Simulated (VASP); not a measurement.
# NbRh (P4/mmm) in VASP: single point with PBEsol

Aim: the single point of NbRh with PBEsol.

Everything below comes from runs of VASP 6.6.1. Logs are shortened: lines on timing, memory, paths and dates and some standing lists are left out, and cuts for length are marked.

**1. The crystal as given**

The structure is tetragonal, space group P4/mmm (No. 123). Conventional cell: a = 2.842 Å, b = 2.842 Å, c = 3.809 Å, α = 90.00°, β = 90.00°, γ = 90.00°. Around Nb (site symmetry 4/mmm) lie 8 Rh at 2.77 Å and 4 Nb at 2.84 Å. Around Rh (site symmetry 4/mmm) lie 8 Nb at 2.77 Å and 4 Rh at 2.84 Å.

**2. Single point, PBEsol**

Input file INCAR:

```
PREC = Accurate
ENCUT = 520
EDIFF = 1E-7
ISMEAR = 1
SIGMA = 0.1
LREAL = F
LASPH = T
NELM = 60
ALGO = Normal
ISIF = 2
LWAVE = F
LCHARG = F
GGA = PS
NBANDS = 21
```

Input file KPOINTS:

```
Automatic mesh
0
Gamma
  9 9 7
```

Input file POSCAR:

```
NbRh
1.0
    2.8420000000      0.0000000000      0.0000000000
    0.0000000000      2.8420000000      0.0000000000
    0.0000000000      0.0000000000      3.8090000000
Nb Rh
1 1
Direct
    0.0000000000      0.0000000000      0.0000000000
    0.5000000000      0.5000000000      0.5000000000
```

Potentials or basis: VASP PAW PBE potentials, release 64 (Nb_sv, Rh_pv).

Command:

```
$ cat potpaw_PBE.64/Nb_sv/POTCAR potpaw_PBE.64/Rh_pv/POTCAR > POTCAR
$ mpirun -np 1 vasp_std > vasp.out
```

OUTCAR:

```text
PREC = Accurate
   ENCUT = 520
   EDIFF = 1E-7
   ISMEAR = 1
   LREAL = F
   LASPH = T
   NELM = 60
   ISIF = 2
   GGA = PS

 ion  position               nearest neighbor table
   1  0.000  0.000  0.000-   2 2.77   2 2.77   2 2.77   2 2.77   2 2.77   2 2.77   2 2.77   2 2.77

   2  0.500  0.500  0.500-   1 2.77   1 2.77   1 2.77   1 2.77   1 2.77   1 2.77   1 2.77   1 2.77

  LATTYP: Found a simple tetragonal cell.
 ALAT       =     2.8420000000
 C/A-ratio  =     1.3402533427

  Lattice vectors:

 A1 = (   2.8420000000,   0.0000000000,   0.0000000000)
 A2 = (   0.0000000000,   2.8420000000,   0.0000000000)
 A3 = (   0.0000000000,   0.0000000000,   3.8090000000)

Analysis of symmetry for initial positions (statically):
=====================================================================
 Subroutine PRICEL returns:
 Original cell was already a primitive cell.

 Routine SETGRP: Setting up the symmetry group for a
 simple tetragonal supercell.

 Subroutine GETGRP returns: Found 16 space group operations
 (whereof 16 operations were pure point group operations)
 out of a pool of 16 trial point group operations.

The static configuration has the point symmetry D_4h.

Analysis of symmetry for dynamics (positions and initial velocities):
=====================================================================
 Subroutine PRICEL returns:
 Original cell was already a primitive cell.

 Routine SETGRP: Setting up the symmetry group for a
 simple tetragonal supercell.

 Subroutine GETGRP returns: Found 16 space group operations
 (whereof 16 operations were pure point group operations)
 out of a pool of 16 trial point group operations.

The dynamic configuration has the point symmetry D_4h.

 Subroutine INISYM returns: Found 16 space group operations
 (whereof 16 operations are pure point group operations),
 and found     1 'primitive' translations

----------------------------------------------------------------------------------------

                                     Primitive cell

  volume of cell :      30.7652

  direct lattice vectors                    reciprocal lattice vectors
     2.842000000  0.000000000  0.000000000     0.351864884  0.000000000  0.000000000
     0.000000000  2.842000000  0.000000000     0.000000000  0.351864884  0.000000000
     0.000000000  0.000000000  3.809000000     0.000000000  0.000000000  0.262536099
[... 75 lines left out ...]
   PREC   = accura    normal or accurate (medium, high low for compatibility)
   ISTART =      0    job   : 0-new  1-cont  2-samecut
   ICHARG =      2    charge: 1-file 2-atom 10-const
   ISPIN  =      1    spin polarized calculation?
   LNONCOLLINEAR =      F non collinear calculations
   LSORBIT =      F    spin-orbit coupling
   LASPH  =      T    aspherical Exc in radial PAW
   ENCUT  =  520.0 eV  38.22 Ry    6.18 a.u.   5.28  5.28  7.08*2*pi/ulx,y,z
   NELM   =     60;   NELMIN=  2; NELMDL= -5     # of ELM steps
   EDIFF  = 0.1E-06   stopping-criterion for ELM
   LREAL  =      F    real-space projection
   EDIFFG = 0.1E-05   stopping-criterion for IOM
   NSW    =      0    number of steps for IOM
   IBRION =     -1    ionic relax: 0-MD 1-quasi-New 2-CG
   NFREE  =      0    steps in history (QN), initial steepest desc. (CG)
   ISIF   =      2    stress and relaxation
   ISYM   =      2    0-nonsym 1-usesym 2-fastsym
   POTIM  = 0.5000    time-step for ionic-motion
   TEBEG  =    0.0;   TEEND  =   0.0 temperature during run
   PSTRESS=    0.0 pullay stress
   NELECT =      28.0000    total number of electrons
   NUPDOWN=      -1.0000    fix difference up-down
   EMIN   =  10.00;   EMAX   =-10.00  energy-range for DOS
   EFERMI =   0.00;   METHOD = LEGACY
   ISMEAR =     1;   SIGMA  =   0.10  broadening in eV -4-tet -1-fermi 0-gaus
   EFERMI_NEDOS =   21; number of points for ismear=-14 and -15
   IALGO  =     38    algorithm
   IMIX   =      4    mixing-type and parameters
     AMIX     =   0.40;   BMIX     =  1.00
     AMIX_MAG =   1.60;   BMIX_MAG =  1.00
  volume/ion in A,a.u.               =      15.38       103.81
  Fermi-wavevector in a.u.,A,eV,Ry     =   1.586504  2.998058 34.245789  2.516995
  Thomas-Fermi vector in A             =   2.685805
   LORBIT       =      0    0 simple, 1 ext, 2 COOP (PROOUT), +10 PAW based schemes
   GGA     = PS    functional components
   LHFCALC =     F    Hartree Fock is set to
   AEXX    =    0.0000 exact exchange contribution
   IVDW    =     0    specifies the selected vdW correction
   LEPSILON=     F    determine dielectric tensor
   LRPA    =     F    only Hartree local field effects (RPA)
 non-spin polarized calculation
 Methfessel and Paxton  Order N= 1 SIGMA  =   0.10
  energy-cutoff  :      520.00
  volume of cell :       30.77
 maximum number of plane-waves:       842
 NGX is ok and might be reduce to    24
   NGX = 11   NGY = 11   NGZ = 15

 number of electron      27.9999998 magnetization

 Free energy of the ion-electron system (eV)
  ---------------------------------------------------
  ext. energy  EPLUGINS =         0.00000000
  ---------------------------------------------------
  free energy    TOTEN  =       -19.94690587 eV

  energy without entropy =      -19.94798980  energy(sigma->0) =      -19.94726718

 E-fermi :  11.9547     XC(G=0): -13.5052

 val. band max:       11.9086719838   @ k =   0.4444   0.1111   0.0000
 cond. band min:      12.0041121835   @ k =   0.3333   0.1111   0.1429
 fundamental gap:      0.0954401997
 Fermi energy:        11.9547254367

 k-point     1 :       0.0000    0.0000    0.0000
  band No.  band energies     occupation
      1     -42.7882      2.00000
      2     -34.4339      2.00000
      3     -34.2422      2.00000
      4     -34.2422      2.00000
      5     -18.8763      2.00000
      6     -18.3451      2.00000
[... 565 lines left out ...]
     20      23.2555      0.00000
     21      25.2259      0.00000

 [... further k-points ...]
[... 5 lines left out ...]
  --------------------------------------------------------------------------------------
  -------------------------------------------------------------------------------------
  Total       -0.4945081     -0.4945081      0.2423327      0.0000000      0.0000000     -0.0000000
  in kB      -25.7528265    -25.7528265     12.6201215      0.0000000      0.0000000     -0.0000000
  external PRESSURE =     -12.9618438 kB  Pullay stress =       0.0000000 kB

 VOLUME and BASIS-vectors are now :
 -----------------------------------------------------------------------------
  energy-cutoff  :      520.00
  volume of cell :       30.77
      direct lattice vectors                 reciprocal lattice vectors
     2.842000000  0.000000000  0.000000000     0.351864884  0.000000000  0.000000000
     0.000000000  2.842000000  0.000000000     0.000000000  0.351864884  0.000000000
     0.000000000  0.000000000  3.809000000     0.000000000  0.000000000  0.262536099

 POSITION                                       TOTAL-FORCE (eV/Angst)
 -----------------------------------------------------------------------------------
      0.00000      0.00000      0.00000         0.000000      0.000000      0.000000
      1.42100      1.42100      1.90450         0.000000      0.000000      0.000000
 -----------------------------------------------------------------------------------
    total drift:                                0.000000      0.000000     -0.000000

  FREE ENERGIE OF THE ION-ELECTRON SYSTEM (eV)
  ---------------------------------------------------
  free  energy   TOTEN  =       -19.9469058681 eV

  energy  without entropy=      -19.9479897989  energy(sigma->0) =      -19.94726718
```

OSZICAR:

```text
N       E                     dE             d eps       ncg     rms          rms(c)
DAV:   1     0.316281213212E+03    0.31628E+03   -0.16772E+04  2520   0.147E+03
DAV:   2    -0.937121370594E+01   -0.32565E+03   -0.31709E+03  2686   0.511E+02
DAV:   3    -0.205580653191E+02   -0.11187E+02   -0.10770E+02  3640   0.911E+01
DAV:   4    -0.211187369690E+02   -0.56067E+00   -0.55733E+00  3770   0.162E+01
DAV:   5    -0.211346232004E+02   -0.15886E-01   -0.15883E-01  3551   0.245E+00    0.118E+01
DAV:   6    -0.200865623406E+02    0.10481E+01   -0.25919E+00  3181   0.150E+01    0.345E+00
DAV:   7    -0.200832752401E+02    0.32871E-02   -0.15516E+00  4050   0.850E+00    0.344E+00
DAV:   8    -0.199460935142E+02    0.13718E+00   -0.58408E-01  2872   0.521E+00    0.108E+00
DAV:   9    -0.199471156294E+02   -0.10221E-02   -0.31497E-02  3192   0.157E+00    0.101E-01
DAV:  10    -0.199468957122E+02    0.21992E-03   -0.12511E-03  3495   0.326E-01    0.443E-02
DAV:  11    -0.199469069614E+02   -0.11249E-04   -0.14561E-04  4034   0.986E-02    0.237E-02
DAV:  12    -0.199469069147E+02    0.46675E-07   -0.13228E-05  3126   0.283E-02    0.554E-03
DAV:  13    -0.199469063174E+02    0.59731E-06   -0.99132E-07  3430   0.109E-02    0.148E-03
DAV:  14    -0.199469058608E+02    0.45666E-06   -0.11841E-07  1898   0.411E-03    0.544E-04
DAV:  15    -0.199469058681E+02   -0.73042E-08   -0.15023E-08  1720   0.158E-03
   1 F= -.19946906E+02 E0= -.19947267E+02  d E =0.108393E-02
```

stdout:

```text
POSCAR found type information on POSCAR NbRh
 POSCAR found :  2 types and       2 ions
 scaLAPACK will be used
 -----------------------------------------------------------------------------
|                                                                             |
|                                                                             |
|     You enforced a specific xc type in the INCAR file but a different       |
|     I HOPE YOU KNOW WHAT YOU ARE DOING!                                     |
|                                                                             |
 -----------------------------------------------------------------------------

 LDA part: xc-table for (Slater+PW92), standard interpolation
 POSCAR, INCAR and KPOINTS ok, starting setup
 FFT: planning ... GRIDC
 FFT: planning ... GRID_SOFT
 FFT: planning ... GRID
 WAVECAR not read
 entering main loop
```

Wall time 29 s (1 thread of AMD EPYC 9R14 (Zen 4), shared host); peak memory 0.14 GiB.

Results:

```yaml
Free_energy: -19.9469 eV
Pressure: -1.3 GPa
Band_gap_on_the_k_mesh: none (metal or under the smearing width)
```

Levels at points of the mesh, in eV from the Fermi level:
```csv
k point,band 10,band 11,band 12,band 13,band 14,band 15,band 16,band 17,band 18,band 19
"(0.00, 0.00, 0.00)",-5.02,-2.25,-2.25,-0.91,-0.67,1.23,4.21,4.21,4.44,4.47
```

Caveat: the PAW data sets were made with another functional, which shifts forces and pressure a little.
